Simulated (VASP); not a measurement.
# SrMg (Pm-3m) in VASP: single point with r2SCAN

Aim: the single point of SrMg with r2SCAN.

Everything below comes from runs of VASP 6.6.1. Logs are shortened: lines on timing, memory, paths and dates and some standing lists are left out, and cuts for length are marked.

## (1) The cell of the first run

It takes space group Pm-3m (No. 221, cubic). The conventional cell has a = 4.095 Å, b = 4.095 Å, c = 4.095 Å, α = 90.00°, β = 90.00°, γ = 90.00°. Sr (site symmetry m-3m) has 8 Mg at 3.55 Å and 6 Sr at 4.09 to 4.10 Å within 4.7 Å. Mg (site symmetry m-3m) has 8 Sr at 3.55 Å and 6 Mg at 4.09 Å within 4.7 Å.

## (2) Single point, r2SCAN (strain +0.050 along x and y, +0.050 along z)

POSCAR reads:

```
SrMg
1.0
    4.0950000000      0.0000000000      0.0000000000
    0.0000000000      4.0950000000      0.0000000000
    0.0000000000      0.0000000000      4.0950000000
Sr Mg
1 1
Direct
    0.5000000000      0.5000000000      0.5000000000
    0.0000000000      0.0000000000      0.0000000000
```

INCAR.step1 reads:

```
ALGO = Normal
EDIFF = 1E-4
ENCUT = 520
GGA = PE
ISMEAR = 0
LASPH = T
LCHARG = F
LREAL = F
LWAVE = T
NBANDS = 13
NELM = 80
PREC = Accurate
SIGMA = 0.15
```

INCAR.step2 reads:

```
ALGO = Normal
EDIFF = 1E-7
ENCUT = 520
ISIF = 2
ISMEAR = 0
ISTART = 1
LASPH = T
LCHARG = F
LMIXTAU = T
LREAL = F
LWAVE = F
METAGGA = R2SCAN
NBANDS = 13
NELM = 80
PREC = Accurate
SIGMA = 0.15
```

KPOINTS reads:

```
k-points
0
Gamma
  12 12 12
```

Potentials or basis: VASP PAW PBE potentials, release 64 (Sr_sv, Mg).

Launch:

```console
$ cat potpaw_PBE.64/Sr_sv/POTCAR potpaw_PBE.64/Mg/POTCAR > POTCAR
$ cp INCAR.step1 INCAR
$ mpirun -np 1 vasp_std > vasp.out
$ cp INCAR.step2 INCAR
$ mpirun -np 1 vasp_std > vasp.out
```

OUTCAR:

```text
EDIFF = 1E-7
   ENCUT = 520
   ISIF = 2
   ISMEAR = 0
   ISTART = 1
   LASPH = T
   LREAL = F
   METAGGA = R2SCAN
   NELM = 80
   PREC = Accurate

 ion  position               nearest neighbor table
   1  0.500  0.500  0.500-   2 3.55   2 3.55   2 3.55   2 3.55   2 3.55   2 3.55   2 3.55   2 3.55

   2  0.000  0.000  0.000-   1 3.55   1 3.55   1 3.55   1 3.55   1 3.55   1 3.55   1 3.55   1 3.55

  LATTYP: Found a simple cubic cell.
 ALAT       =     4.0950000000

  Lattice vectors:

 A1 = (   4.0950000000,   0.0000000000,   0.0000000000)
 A2 = (   0.0000000000,   4.0950000000,   0.0000000000)
 A3 = (   0.0000000000,   0.0000000000,   4.0950000000)

Analysis of symmetry for initial positions (statically):
=====================================================================
 Subroutine PRICEL returns:
 Original cell was already a primitive cell.

 Routine SETGRP: Setting up the symmetry group for a
 simple cubic supercell.

 Subroutine GETGRP returns: Found 48 space group operations
 (whereof 48 operations were pure point group operations)
 out of a pool of 48 trial point group operations.

The static configuration has the point symmetry O_h .

Analysis of symmetry for dynamics (positions and initial velocities):
=====================================================================
 Subroutine PRICEL returns:
 Original cell was already a primitive cell.

 Routine SETGRP: Setting up the symmetry group for a
 simple cubic supercell.

 Subroutine GETGRP returns: Found 48 space group operations
 (whereof 48 operations were pure point group operations)
 out of a pool of 48 trial point group operations.

The dynamic configuration has the point symmetry O_h .

 Subroutine INISYM returns: Found 48 space group operations
 (whereof 48 operations are pure point group operations),
 and found     1 'primitive' translations

----------------------------------------------------------------------------------------

                                     Primitive cell

  volume of cell :      68.6692

  direct lattice vectors                    reciprocal lattice vectors
     4.095000000  0.000000000  0.000000000     0.244200244  0.000000000  0.000000000
     0.000000000  4.095000000  0.000000000     0.000000000  0.244200244  0.000000000
     0.000000000  0.000000000  4.095000000     0.000000000  0.000000000  0.244200244

  length of vectors
     4.095000000  4.095000000  4.095000000     0.244200244  0.244200244  0.244200244

  position of ions in fractional coordinates (direct lattice)
     0.500000000  0.500000000  0.500000000
[... 89 lines left out ...]
   NELECT =      12.0000    total number of electrons
   NUPDOWN=      -1.0000    fix difference up-down
   EMIN   =  10.00;   EMAX   =-10.00  energy-range for DOS
   EFERMI =   0.00;   METHOD = LEGACY
   ISMEAR =     0;   SIGMA  =   0.15  broadening in eV -4-tet -1-fermi 0-gaus
   EFERMI_NEDOS =   21; number of points for ismear=-14 and -15
   IALGO  =     38    algorithm
   IMIX   =      4    mixing-type and parameters
     AMIX     =   0.40;   BMIX     =  1.00
     AMIX_MAG =   1.60;   BMIX_MAG =  1.00
  volume/ion in A,a.u.               =      34.33       231.70
  Fermi-wavevector in a.u.,A,eV,Ry     =   0.915267  1.729605 11.397797  0.837714
  Thomas-Fermi vector in A             =   2.039989
   LORBIT       =      0    0 simple, 1 ext, 2 COOP (PROOUT), +10 PAW based schemes
   METAGGA = R2SCAN    functional components
   LHFCALC =     F    Hartree Fock is set to
   AEXX    =    0.0000 exact exchange contribution
   IVDW    =     0    specifies the selected vdW correction
   LEPSILON=     F    determine dielectric tensor
   LRPA    =     F    only Hartree local field effects (RPA)
 non-spin polarized calculation
 Gauss-broadening in eV      SIGMA  =   0.15
  energy-cutoff  :      520.00
  volume of cell :       68.67
 maximum number of plane-waves:      1868
   NGX = 15   NGY = 15   NGZ = 15

 number of electron      12.0000000 magnetization

 Free energy of the ion-electron system (eV)
  ---------------------------------------------------
  ext. energy  EPLUGINS =         0.00000000
  ---------------------------------------------------
  free energy    TOTEN  =       -19.32709527 eV

  energy without entropy =      -19.30651588  energy(sigma->0) =      -19.31680557

 E-fermi :   2.1216     XC(G=0):  -8.6133

 val. band max:        2.1206234717   @ k =   0.3333   0.3333   0.2500
 cond. band min:       2.1593347824   @ k =   0.5000   0.4167   0.0833
 fundamental gap:      0.0387113108
 Fermi energy:         2.1215945106

 k-point     1 :       0.0000    0.0000    0.0000
  band No.  band energies     occupation
      1     -35.0896      2.00000
      2     -16.4270      2.00000
      3     -16.4270      2.00000
      4     -16.4270      2.00000
      5      -3.0447      2.00000
      6       3.1406      0.00000
      7       3.1406      0.00000
      8       6.2626      0.00000
      9       6.2626      0.00000
     10       6.2626      0.00000
     11       7.2896      0.00000
     12       7.2896      0.00000
     13       7.2896      0.00000
[... 354 lines left out ...]
  band No.  band energies     occupation
      1     -35.0742      2.00000
      2     -16.5763      2.00000
      3     -16.5402      2.00000
      4     -16.3987      2.00000
      5      -0.5320      2.00000
      6       1.2872      2.00000
      7       2.4156      0.00557
      8       3.9363      0.00000
      9       5.3088      0.00000
     10       5.8922      0.00000
     11       8.0102      0.00000
     12       8.3008      0.00000
     13       9.4764      0.00000

 [... further k-points ...]

------------------------ aborting loop because EDIFF is reached ----------------------------------------

  FORCE on cell =-STRESS in cart. coord.  units (eV):
  Direction    XX          YY          ZZ          XY          YZ          ZX
  --------------------------------------------------------------------------------------
  -------------------------------------------------------------------------------------
  Total        0.7346174      0.7346174      0.7346174     -0.0000000      0.0000000      0.0000000
  in kB       17.1399716     17.1399716     17.1399716     -0.0000000      0.0000000      0.0000000
  external PRESSURE =      17.1399716 kB  Pullay stress =       0.0000000 kB

 VOLUME and BASIS-vectors are now :
 -----------------------------------------------------------------------------
  energy-cutoff  :      520.00
  volume of cell :       68.67
      direct lattice vectors                 reciprocal lattice vectors
     4.095000000  0.000000000  0.000000000     0.244200244  0.000000000  0.000000000
     0.000000000  4.095000000  0.000000000     0.000000000  0.244200244  0.000000000
     0.000000000  0.000000000  4.095000000     0.000000000  0.000000000  0.244200244

 POSITION                                       TOTAL-FORCE (eV/Angst)
 -----------------------------------------------------------------------------------
      2.04750      2.04750      2.04750         0.000000      0.000000      0.000000
      0.00000      0.00000      0.00000         0.000000      0.000000      0.000000
 -----------------------------------------------------------------------------------
    total drift:                                0.000000      0.000000      0.000000

  FREE ENERGIE OF THE ION-ELECTRON SYSTEM (eV)
  ---------------------------------------------------
  free  energy   TOTEN  =       -19.3270952689 eV

  energy  without entropy=      -19.3065158755  energy(sigma->0) =      -19.31680557
```

OUTCAR.step1:

```text
EDIFF = 1E-4
   ENCUT = 520
   GGA = PE
   ISMEAR = 0
   LASPH = T
[... 605 lines left out ...]
 -----------------------------------------------------------------------------------
      2.04750      2.04750      2.04750         0.000000      0.000000      0.000000
      0.00000      0.00000      0.00000         0.000000      0.000000      0.000000
 -----------------------------------------------------------------------------------
    total drift:                                0.000000      0.000000      0.000000

  FREE ENERGIE OF THE ION-ELECTRON SYSTEM (eV)
  ---------------------------------------------------
  free  energy   TOTEN  =        -3.2417208662 eV

  energy  without entropy=       -3.2199332474  energy(sigma->0) =       -3.23082706
```

Run time: 4.4 min. Hardware: 1 thread of AMD EPYC 7R43 (Zen 3), shared host; peak memory 0.2 GiB.

Results:

```yaml
Free_energy: -19.3271 eV
Pressure: 1.7 GPa
Band_gap_on_the_k_mesh: zero (bands 6 and 7 overlap by 1.65 eV)
```

Levels at points of the mesh, in eV from the Fermi level:
| k point | band 4 | band 5 | band 6 | band 7 | band 8 | band 9 |
| --- | --- | --- | --- | --- | --- | --- |
| (0.00, 0.00, 0.00) | -18.55 | -5.17 | 1.02 | 1.02 | 4.14 | 4.14 |
| (0.50, 0.00, 0.00) | -18.53 | -2.84 | -2.35 | 2.05 | 2.52 | 2.52 |
| (0.50, 0.50, 0.00) | -18.52 | -2.26 | -0.06 | -0.06 | 0.62 | 3.48 |
| (0.50, 0.50, 0.50) | -18.68 | -0.63 | -0.63 | -0.63 | 1.01 | 3.55 |

Caveat: the cell differs from its parent crystal (strain +0.050 along x and y, +0.050 along z); the PAW data sets were made with another functional, which shifts forces and pressure a little.
